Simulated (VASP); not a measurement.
# Cs2RbInF6 (Fm-3m) in VASP: single point with PBEsol

Aim: the single point of Cs2RbInF6 with PBEsol.

All numbers are computed with VASP 6.6.1; they aren't measurements. Logs are shortened: lines on timing, memory, paths and dates and some standing lists are left out, and cuts for length are marked.

### 1 The cell of the first run

Symmetry: Fm-3m, No. 225, cubic system. Conventional cell: a = 9.435 Å, b = 9.435 Å, c = 9.435 Å, α = 90.00°, β = 90.00°, γ = 90.00°. Cs (site symmetry -43m) has 12 F at 3.35 Å and 4 In at 4.09 Å and 4 Rb at 4.09 Å within 4.4 Å. Within 3.5 Å of Rb (site symmetry m-3m) lie 6 F at 2.63 Å. Within 2.8 Å of In (site symmetry m-3m) lie 6 F at 2.08 Å. Within 2.8 Å of F (site symmetry 4mm) lie 1 In at 2.08 Å and 1 Rb at 2.63 Å.

### 2 Single point, PBEsol

Input file INCAR:

```
SYSTEM = Cs2RbInF6
PREC = Accurate ; ENCUT = 520
EDIFF = 1E-6 ; ISMEAR = 0
SIGMA = 0.05 ; LREAL = .FALSE.
LASPH = .TRUE. ; NELM = 80
ALGO = Normal ; ISIF = 2
LWAVE = .FALSE. ; LCHARG = .FALSE.
GGA = PS ; NBANDS = 52
```

Input file KPOINTS:

```
regular mesh
0
G
  4 4 4
  0 0 0
```

Input file POSCAR:

```
Cs2RbInF6
1.0
    0.0000000000      4.7177140811      4.7177140811
    4.7177140811      0.0000000000      4.7177140811
    4.7177140811      4.7177140811      0.0000000000
Cs Rb In F
2 1 1 6
Direct
    0.7500000000      0.7500000000      0.7500000000
    0.2500000000      0.2500000000      0.2500000000
    0.5000000000      0.5000000000      0.5000000000
    0.0000000000      0.0000000000      0.0000000000
    0.7792506249      0.2207493751      0.2207493751
    0.2207493751      0.2207493751      0.7792506249
    0.2207493751      0.7792506249      0.7792506249
    0.2207493751      0.7792506249      0.2207493751
    0.7792506249      0.2207493751      0.7792506249
    0.7792506249      0.7792506249      0.2207493751
```

Potentials or basis: VASP PAW PBE potentials, release 64 (Cs_sv, Rb_sv, In_d, F).

On the command line:

```
> cat potpaw_PBE.64/Cs_sv/POTCAR potpaw_PBE.64/Rb_sv/POTCAR potpaw_PBE.64/In_d/POTCAR potpaw_PBE.64/F/POTCAR > POTCAR
> mpirun -np 1 vasp_std > vasp.out
```

OUTCAR:

```text
SYSTEM = Cs2RbInF6
   PREC = Accurate
   ENCUT = 520
   EDIFF = 1E-6
   ISMEAR = 0
   LREAL = .FALSE.
   LASPH = .TRUE.
   NELM = 80
   ISIF = 2
   GGA = PS

 ion  position               nearest neighbor table
   1  0.750  0.750  0.750-   3 4.09   3 4.09   3 4.09   3 4.09
   2  0.250  0.250  0.250-   3 4.09   3 4.09   3 4.09   3 4.09
   3  0.500  0.500  0.500-   5 2.63   6 2.63   7 2.63   8 2.63   9 2.63  10 2.63   1 4.09   2 4.09
                             2 4.09   2 4.09   2 4.09   1 4.09   1 4.09   1 4.09   4 4.72   4 4.72
   4  0.000  0.000  0.000-   5 2.08   6 2.08   7 2.08   8 2.08   9 2.08  10 2.08   3 4.72   3 4.72
                             3 4.72   3 4.72   3 4.72   3 4.72
   5  0.779  0.221  0.221-   4 2.08   3 2.63
   6  0.221  0.221  0.779-   4 2.08   3 2.63
   7  0.221  0.779  0.779-   4 2.08   3 2.63
   8  0.221  0.779  0.221-   4 2.08   3 2.63
   9  0.779  0.221  0.779-   4 2.08   3 2.63
  10  0.779  0.779  0.221-   4 2.08   3 2.63

  LATTYP: Found a face centered cubic cell.
 ALAT       =     9.4354281622

  Lattice vectors:

 A1 = (   0.0000000000,   4.7177140811,   4.7177140811)
 A2 = (   4.7177140811,   0.0000000000,   4.7177140811)
 A3 = (   4.7177140811,   4.7177140811,   0.0000000000)

Analysis of symmetry for initial positions (statically):
=====================================================================
 Subroutine PRICEL returns:
 Original cell was already a primitive cell.

 Routine SETGRP: Setting up the symmetry group for a
 face centered cubic supercell.

 Subroutine GETGRP returns: Found 48 space group operations
 (whereof 48 operations were pure point group operations)
 out of a pool of 48 trial point group operations.

The static configuration has the point symmetry O_h .

Analysis of symmetry for dynamics (positions and initial velocities):
=====================================================================
 Subroutine PRICEL returns:
 Original cell was already a primitive cell.

 Routine SETGRP: Setting up the symmetry group for a
 face centered cubic supercell.

 Subroutine GETGRP returns: Found 48 space group operations
 (whereof 48 operations were pure point group operations)
 out of a pool of 48 trial point group operations.

The dynamic configuration has the point symmetry O_h .

 Subroutine INISYM returns: Found 48 space group operations
 (whereof 48 operations are pure point group operations),
 and found     1 'primitive' translations

----------------------------------------------------------------------------------------

                                     Primitive cell

  volume of cell :     210.0027

  direct lattice vectors                    reciprocal lattice vectors
     0.000000000  4.717714081  4.717714081    -0.105983532  0.105983532  0.105983532
     4.717714081  0.000000000  4.717714081     0.105983532 -0.105983532  0.105983532
     4.717714081  4.717714081  0.000000000     0.105983532  0.105983532 -0.105983532

  length of vectors
     6.671855237  6.671855237  6.671855237     0.183568862  0.183568862  0.183568862

  position of ions in fractional coordinates (direct lattice)
     0.750000000  0.750000000  0.750000000
     0.250000000  0.250000000  0.250000000
     0.500000000  0.500000000  0.500000000
     0.000000000  0.000000000  0.000000000
     0.779250625  0.220749375  0.220749375
     0.220749375  0.220749375  0.779250625
     0.220749375  0.779250625  0.779250625
     0.220749375  0.779250625  0.220749375
     0.779250625  0.220749375  0.779250625
     0.779250625  0.779250625  0.220749375

  ion indices of the primitive-cell ions
   primitive index   ion index
                 1           1
                 2           2
                 3           3
                 4           4
                 5           5
                 6           6
                 7           7
                 8           8
                 9           9
                10          10

----------------------------------------------------------------------------------------

 KPOINTS: regular mesh

Automatic generation of k-mesh.
 Grid dimensions read from file:
 generate k-points for:    4    4    4

 Generating k-lattice:

  Cartesian coordinates                     Fractional coordinates (reciprocal lattice)
    -0.026495883  0.026495883  0.026495883     0.250000000  0.000000000  0.000000000
     0.026495883 -0.026495883  0.026495883     0.000000000  0.250000000  0.000000000
     0.026495883  0.026495883 -0.026495883     0.000000000  0.000000000  0.250000000

  Length of vectors
     0.045892215  0.045892215  0.045892215

  Shift w.r.t. Gamma in fractional coordinates (k-lattice)
     0.000000000  0.000000000  0.000000000

 Subroutine IBZKPT returns following result:
 ===========================================

 Found      8 irreducible k-points:

 Following reciprocal coordinates:
            Coordinates               Weight
  0.000000  0.000000  0.000000      1.000000
  0.250000  0.000000  0.000000      8.000000
  0.500000  0.000000  0.000000      4.000000
  0.250000  0.250000  0.000000      6.000000
  0.500000  0.250000  0.000000     24.000000
 -0.250000  0.250000  0.000000     12.000000
  0.500000  0.500000  0.000000      3.000000
 -0.250000  0.500000  0.250000      6.000000
   k-points           NKPTS =      8   k-points in BZ     NKDIM =      8   number of bands    NBANDS=     52
   number of dos      NEDOS =    301   number of ions     NIONS =     10
   total plane-waves  NPLWV = 125000
   dimension x,y,z NGX =    50 NGY =   50 NGZ =   50
   dimension x,y,z NGXF=   100 NGYF=  100 NGZF=  100
   ions per type =               2   1   1   6
   NGX,Y,Z   is equivalent  to a cutoff of  12.46, 12.46, 12.46 a.u.
   NGXF,Y,Z  is equivalent  to a cutoff of  24.92, 24.92, 24.92 a.u.
 SYSTEM =  Cs2RbInF6
   PREC   = accura    normal or accurate (medium, high low for compatibility)
   ISTART =      0    job   : 0-new  1-cont  2-samecut
   ICHARG =      2    charge: 1-file 2-atom 10-const
   ISPIN  =      1    spin polarized calculation?
   LNONCOLLINEAR =      F non collinear calculations
   LSORBIT =      F    spin-orbit coupling
   LASPH  =      T    aspherical Exc in radial PAW
   ENCUT  =  520.0 eV  38.22 Ry    6.18 a.u.  12.41 12.41 12.41*2*pi/ulx,y,z
   NELM   =     80;   NELMIN=  2; NELMDL= -5     # of ELM steps
   EDIFF  = 0.1E-05   stopping-criterion for ELM
   LREAL  =      F    real-space projection
   EDIFFG = 0.1E-04   stopping-criterion for IOM
   NSW    =      0    number of steps for IOM
   IBRION =     -1    ionic relax: 0-MD 1-quasi-New 2-CG
   NFREE  =      0    steps in history (QN), initial steepest desc. (CG)
   ISIF   =      2    stress and relaxation
   ISYM   =      2    0-nonsym 1-usesym 2-fastsym
   POTIM  = 0.5000    time-step for ionic-motion
   TEBEG  =    0.0;   TEEND  =   0.0 temperature during run
   PSTRESS=    0.0 pullay stress
   NELECT =      82.0000    total number of electrons
   NUPDOWN=      -1.0000    fix difference up-down
   EMIN   =  10.00;   EMAX   =-10.00  energy-range for DOS
   EFERMI =   0.00;   METHOD = LEGACY
   ISMEAR =     0;   SIGMA  =   0.05  broadening in eV -4-tet -1-fermi 0-gaus
   EFERMI_NEDOS =   21; number of points for ismear=-14 and -15
   IALGO  =     38    algorithm
   IMIX   =      4    mixing-type and parameters
     AMIX     =   0.40;   BMIX     =  1.00
     AMIX_MAG =   1.60;   BMIX_MAG =  1.00
  volume/ion in A,a.u.               =      21.00       141.72
  Fermi-wavevector in a.u.,A,eV,Ry     =   1.196569  2.261188 19.480521  1.431778
  Thomas-Fermi vector in A             =   2.332506
   LORBIT       =      0    0 simple, 1 ext, 2 COOP (PROOUT), +10 PAW based schemes
   GGA     = PS    functional components
   LHFCALC =     F    Hartree Fock is set to
   AEXX    =    0.0000 exact exchange contribution
   IVDW    =     0    specifies the selected vdW correction
   LEPSILON=     F    determine dielectric tensor
   LRPA    =     F    only Hartree local field effects (RPA)
 non-spin polarized calculation
 Gauss-broadening in eV      SIGMA  =   0.05
  energy-cutoff  :      520.00
  volume of cell :      210.00
 maximum number of plane-waves:      5680
 NGX is ok and might be reduce to    50
   NGX = 25   NGY = 25   NGZ = 25

 number of electron      82.0000066 magnetization

 Free energy of the ion-electron system (eV)
  ---------------------------------------------------
  ext. energy  EPLUGINS =         0.00000000
  ---------------------------------------------------
  free energy    TOTEN  =       -44.98359779 eV

  energy without entropy =      -44.98359779  energy(sigma->0) =      -44.98359779

 E-fermi :  -1.5163     XC(G=0):  -8.8467

 val. band max:       -1.7833061217   @ k =  -0.2500   0.2500   0.0000
 cond. band min:       3.6536069601   @ k =   0.0000   0.0000   0.0000
 fundamental gap:      5.4369130818
 Fermi energy:        -1.5163286449

 k-point     1 :       0.0000    0.0000    0.0000
  band No.  band energies     occupation
      1     -23.9143      2.00000
      2     -21.3593      2.00000
      3     -21.1320      2.00000
      4     -21.1320      2.00000
      5     -21.0877      2.00000
      6     -21.0877      2.00000
[... 44 lines left out ...]
     51       7.8558      0.00000
     52       9.9302      0.00000

 k-point     2 :       0.2500    0.0000    0.0000
  band No.  band energies     occupation
      1     -23.9122      2.00000
      2     -21.3774      2.00000
      3     -21.1401      2.00000
      4     -21.1401      2.00000
      5     -21.0797      2.00000
      6     -21.0797      2.00000
[... 44 lines left out ...]
     51       8.1001      0.00000
     52       8.7601      0.00000

 k-point     3 :       0.5000    0.0000    0.0000
  band No.  band energies     occupation
      1     -23.9101      2.00000
      2     -21.3930      2.00000
      3     -21.1463      2.00000
      4     -21.1463      2.00000
      5     -21.0732      2.00000
      6     -21.0732      2.00000
[... 44 lines left out ...]
     51       8.0321      0.00000
     52       8.2183      0.00000

 k-point     4 :       0.2500    0.2500    0.0000
  band No.  band energies     occupation
      1     -23.9119      2.00000
      2     -21.3736      2.00000
      3     -21.1333      2.00000
      4     -21.1311      2.00000
      5     -21.0889      2.00000
      6     -21.0889      2.00000
[... 44 lines left out ...]
     51       8.1697      0.00000
     52       8.5801      0.00000

 k-point     5 :       0.5000    0.2500    0.0000
  band No.  band energies     occupation
      1     -23.9102      2.00000
      2     -21.3792      2.00000
      3     -21.1397      2.00000
      4     -21.1324      2.00000
      5     -21.0865      2.00000
      6     -21.0806      2.00000
[... 44 lines left out ...]
     51       8.4142      0.00000
     52       8.4380      0.00000

 k-point     6 :      -0.2500    0.2500    0.0000
  band No.  band energies     occupation
      1     -23.9105      2.00000
      2     -21.3837      2.00000
      3     -21.1464      2.00000
      4     -21.1297      2.00000
      5     -21.0937      2.00000
      6     -21.0732      2.00000
[... 44 lines left out ...]
     51       8.0628      0.00000
     52       8.1638      0.00000

 k-point     7 :       0.5000    0.5000    0.0000
  band No.  band energies     occupation
      1     -23.9103      2.00000
      2     -21.3643      2.00000
      3     -21.1307      2.00000
      4     -21.1069      2.00000
      5     -21.0936      2.00000
      6     -21.0903      2.00000
[... 44 lines left out ...]
     51       8.7877      0.00000
     52       8.9918      0.00000

 k-point     8 :      -0.2500    0.5000    0.2500
  band No.  band energies     occupation
      1     -23.9099      2.00000
      2     -21.3743      2.00000
      3     -21.1408      2.00000
      4     -21.1104      2.00000
      5     -21.0986      2.00000
      6     -21.0986      2.00000
[... 44 lines left out ...]
     51       8.1615      0.00000
     52       8.3893      0.00000

------------------------ aborting loop because EDIFF is reached ----------------------------------------

  FORCE on cell =-STRESS in cart. coord.  units (eV):
  Direction    XX          YY          ZZ          XY          YZ          ZX
  --------------------------------------------------------------------------------------
  -------------------------------------------------------------------------------------
  Total        0.1135777      0.1135777      0.1135777     -0.0000000      0.0000000      0.0000000
  in kB        0.8665204      0.8665204      0.8665204     -0.0000000      0.0000000      0.0000000
  external PRESSURE =       0.8665204 kB  Pullay stress =       0.0000000 kB

 VOLUME and BASIS-vectors are now :
 -----------------------------------------------------------------------------
  energy-cutoff  :      520.00
  volume of cell :      210.00
      direct lattice vectors                 reciprocal lattice vectors
     0.000000000  4.717714081  4.717714081    -0.105983532  0.105983532  0.105983532
     4.717714081  0.000000000  4.717714081     0.105983532 -0.105983532  0.105983532
     4.717714081  4.717714081  0.000000000     0.105983532  0.105983532 -0.105983532

 POSITION                                       TOTAL-FORCE (eV/Angst)
 -----------------------------------------------------------------------------------
      7.07657      7.07657      7.07657         0.000000     -0.000000     -0.000000
      2.35886      2.35886      2.35886         0.000000      0.000000     -0.000000
      4.71771      4.71771      4.71771         0.000000      0.000000      0.000000
      0.00000      0.00000      0.00000         0.000000     -0.000000     -0.000000
      2.08286      4.71771      4.71771         0.058866      0.000000      0.000000
      4.71771      4.71771      2.08286         0.000000      0.000000      0.058866
      7.35256      4.71771      4.71771        -0.058866      0.000000      0.000000
      4.71771      2.08286      4.71771         0.000000      0.058866      0.000000
      4.71771      7.35256      4.71771         0.000000     -0.058866      0.000000
      4.71771      4.71771      7.35256         0.000000      0.000000     -0.058866
 -----------------------------------------------------------------------------------
    total drift:                                0.000000      0.000000      0.000000

  FREE ENERGIE OF THE ION-ELECTRON SYSTEM (eV)
  ---------------------------------------------------
  free  energy   TOTEN  =       -44.9835977944 eV

  energy  without entropy=      -44.9835977944  energy(sigma->0) =      -44.98359779
```

Run time: 1.9 min. Hardware: 1 thread of Oxide Virtual Turin-like, shared host; peak memory 0.35 GiB.

Results:

```yaml
Free_energy: -44.9836 eV
Pressure: 0.1 GPa
Largest_force: 0.059 eV/Å
Band_gap_on_the_k_mesh: 5.44 eV (least direct gap 5.63 eV)
```

Forces in eV/Å, atoms in the order of the input:
```
Cs   0.000  0.000  0.000
Cs   0.000  0.000  0.000
Rb   0.000  0.000  0.000
In   0.000  0.000  0.000
F    0.059  0.000  0.000
F    0.000  0.000  0.059
F   -0.059  0.000  0.000
F    0.000  0.059  0.000
F    0.000 -0.059  0.000
F    0.000  0.000 -0.059
```

Caveat: the PAW data sets were made with another functional, which shifts forces and pressure a little; spin-orbit coupling is left out, which moves the levels of the heavy elements. A k mesh can miss the band edges.
